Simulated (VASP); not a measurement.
# MgS (Niningerite) with r2SCAN: from relaxation to properties, part 2 of 2

Wanted: the relaxed cell of MgS (Niningerite) and its properties. The start is a cell from a database of measured crystal structures.

VASP 6.6.1; r2SCAN; plane waves and PAW (Mg, S).

So far, gap on the k-mesh (eV): step 2 (full relaxation (r2SCAN)) 3.44; step 5 (density of states (r2SCAN)) 3.58; step 7 (volume scan with r2SCAN) 3.58.

### 8. Volume scan with r2SCAN (run 2)

Contents of INCAR:

```
SYSTEM = MgS
PREC = Accurate
ENCUT = 400
EDIFF = 1E-06
NELM = 100
ISMEAR = 0
SIGMA = 0.05
LREAL = .FALSE.
ALGO = Normal
METAGGA = R2SCAN
LASPH = .TRUE.
NBANDS = 10
LORBIT = 11
LWAVE = .FALSE.
LCHARG = .FALSE.
KPAR = 2
ISIF = 2
```

Contents of POSCAR:

```
MgS
1.0
    0.0000000000      2.5615959395      2.5615959395
    2.5615959395      0.0000000000      2.5615959395
    2.5615959395      2.5615959395      0.0000000000
Mg S
1 1
Direct
    0.0000000000      0.0000000000      0.0000000000
    0.5000000000      0.5000000000      0.5000000000
```

Contents of KPOINTS:

```
Automatic mesh
0
Gamma
6 6 6
0 0 0
```

Potentials, in the order of the species: Mg and S (PBE family, release 64).

The run is started by

```console
> mpirun -np 2 vasp_std
```

It took 11 s on 2 MPI ranks of AMD EPYC 7R43, shared host; peak memory 0.21 GiB; 21 s of CPU time.

This step gave:

* free energy (TOTEN): -15.49 eV
* Fermi energy: 4.174 eV
* pressure: 3.607 GPa
* gap on the k-mesh: 3.531 eV
* least direct gap on the k-mesh: 5.019 eV

The pressure falls from 5.70 to 3.61 GPa.

The run ends at a pressure of 3.61 GPa.

### 9. Volume scan with r2SCAN (run 3)

INCAR is that of step 8.

Contents of POSCAR:

```
MgS
1.0
    0.0000000000      2.5792626766      2.5792626766
    2.5792626766      0.0000000000      2.5792626766
    2.5792626766      2.5792626766      0.0000000000
Mg S
1 1
Direct
    0.0000000000      0.0000000000      0.0000000000
    0.5000000000      0.5000000000      0.5000000000
```

KPOINTS is that of step 8.

The run is started by

```console
> mpirun -np 2 vasp_std
```

Elapsed: 11 s, on 2 MPI ranks; peak memory 0.19 GiB.

The pressure falls from 3.61 to 1.72 GPa.

The run ends at a pressure of 1.72 GPa.

### 10. Volume scan with r2SCAN (run 4)

INCAR is that of step 9.

Contents of POSCAR:

```
MgS
1.0
    0.0000000000      2.5966906558      2.5966906558
    2.5966906558      0.0000000000      2.5966906558
    2.5966906558      2.5966906558      0.0000000000
Mg S
1 1
Direct
    0.0000000000      0.0000000000      0.0000000000
    0.5000000000      0.5000000000      0.5000000000
```

KPOINTS is that of step 9.

The run is started by

```console
> mpirun -np 2 vasp_std
```

It took 11 s on 2 MPI ranks; peak memory 0.19 GiB.

The pressure falls from 1.72 to 0.01 GPa.

The run ends at a pressure of 0.01 GPa.

### 11. Volume scan with r2SCAN (run 5)

INCAR is that of step 10.

Contents of POSCAR:

```
MgS
1.0
    0.0000000000      2.6138877838      2.6138877838
    2.6138877838      0.0000000000      2.6138877838
    2.6138877838      2.6138877838      0.0000000000
Mg S
1 1
Direct
    0.0000000000      0.0000000000      0.0000000000
    0.5000000000      0.5000000000      0.5000000000
```

KPOINTS is that of step 10.

The run is started by

```console
> mpirun -np 2 vasp_std
```

Wall time 11 s (2 MPI ranks); peak memory 0.2 GiB.

The pressure falls from 0.01 to -1.53 GPa.

The run ends at a pressure of -1.53 GPa.

### 12. Volume scan with r2SCAN (run 6)

INCAR is that of step 11.

Contents of POSCAR:

```
MgS
1.0
    0.0000000000      2.6308615567      2.6308615567
    2.6308615567      0.0000000000      2.6308615567
    2.6308615567      2.6308615567      0.0000000000
Mg S
1 1
Direct
    0.0000000000      0.0000000000      0.0000000000
    0.5000000000      0.5000000000      0.5000000000
```

KPOINTS is that of step 11.

The run is started by

```console
> mpirun -np 2 vasp_std
```

Wall time 9.8 s (2 MPI ranks); peak memory 0.19 GiB.

The pressure falls from -1.53 to -2.92 GPa.

The run ends at a pressure of -2.92 GPa.

### 13. Volume scan with r2SCAN (run 7)

A prediction first. A parabola through the 6 pressures of evenly scaled cells so far, P = 0.01 -81.3 t +171 t² GPa with t = ln(V/V₁) and V₁ the volume at scale 1, gives -4.15 GPa at t = +0.0583.

INCAR is that of step 12.

Contents of POSCAR:

```
MgS
1.0
    0.0000000000      2.6476190885      2.6476190885
    2.6476190885      0.0000000000      2.6476190885
    2.6476190885      2.6476190885      0.0000000000
Mg S
1 1
Direct
    0.0000000000      0.0000000000      0.0000000000
    0.5000000000      0.5000000000      0.5000000000
```

KPOINTS is that of step 12.

The run is started by

```console
> mpirun -np 2 vasp_std
```

Wall time 10 s (2 MPI ranks); peak memory 0.21 GiB.

The pressure falls from -2.92 to -4.18 GPa. The parabola predicted -4.15 GPa, +0.03 GPa off.

### 14. Comparing the runs

Times are for 2 MPI ranks of AMD EPYC 7R43, shared host. The series side by side:

```
no.  volume scale  energy above the lowest point (meV/atom)  pressure (GPa)  gap on the k-mesh (eV)   time  memory (GiB)
  1          0.94                                     17.88           5.700                   3.575   12 s           0.2
  2          0.96                                      7.71           3.607                   3.531   11 s          0.21
  3          0.98                                      1.89           1.718                   3.488   11 s          0.19
  4             1                                         0         0.01265                   3.445   11 s          0.19
  5          1.02                                      1.64          -1.531                   3.402   11 s           0.2
  6          1.04                                       6.5          -2.924                   3.359  9.8 s          0.19
  7          1.06                                     14.24          -4.181                   3.316   10 s          0.21
```

### 15. Fit for r2SCAN

This step: Birch-Murnaghan fit, r2SCAN; plane waves and PAW (VASP 6.6.1).

No new run; the numbers come from the runs before.

Numbers from this step:

```
pressure derivative of the bulk modulus : 4.089
r.m.s. error of the fit                 : 1.27e-6 eV/atom
minimum inside the sampled range        : yes
bulk modulus                            : 80.87 GPa
equilibrium volume of the fit           : 17.52 Å³/atom
```

Table of energy above the fitted minimum by volume:

```
volume (Å³/atom)  energy above the fitted minimum (eV/atom)
          16.458                                     0.0179
          16.809                                    0.00772
          17.159                                    0.00190
          17.509                                     2.7e-6
          17.859                                    0.00165
          18.209                                    0.00650
          18.559                                     0.0142
```

The fitted volume lies +0.04 % from the relaxed one.

### 16. Outcome

```json
{"relaxed volume": "17.51 Å³/atom", "relaxed conventional cell a, b, c": "5.193, 5.193, 5.193 Å", "space group after relaxing, within 0.02 Å": "Fm-3m (No. 225)", "band gap": "3.44 eV, indirect (least direct gap of that run 4.66 eV)", "gap among the points of the DOS mesh alone, an upper bound": "3.58 eV", "strongest peak of ε2, mean over directions": "6.62 eV", "ε1 at zero frequency, no local fields, mean": "5.17", "bulk modulus from the fit": "80.9 GPa", "volume from the fit": "17.5 Å³/atom"}
```

In words: With r2SCAN, MgS (Niningerite) relaxes to 17.51 Å³/atom in space group Fm-3m (held by the symmetry of the run), has an indirect gap of 3.44 eV and has a bulk modulus of 80.9 GPa. Against the listed cell the volume lies -0.6 %. Band structure (r2SCAN): The path shows an indirect gap of 3.44 eV (valence top at Γ, conduction bottom at X). The least direct gap is 4.66 eV. Semilocal functionals usually underestimate gaps. No search among competing phases was made, and a listed structure need not be the one stable at ambient conditions. All values are for a static lattice at zero temperature.

[Lines on the potential files, build, host, timing and source positions are cut from VASP's logs without a mark.]

[Logs are printed without paths, hosts, clocks, repeated set-up lines and the standing remarks that a program may print on its own settings, such as how far it seeks lower states.]

[Hosts, paths, dates, database ids (printed as entryN), source tags and the programs' standing remarks are cut or masked in the printed files.]

[A measured line is paired with the nearest computed mode of its activity, which favours agreement.]

[In band tables of VASP the shares of atoms and orbitals are scaled to a sum of 1 inside the atoms' spheres.]
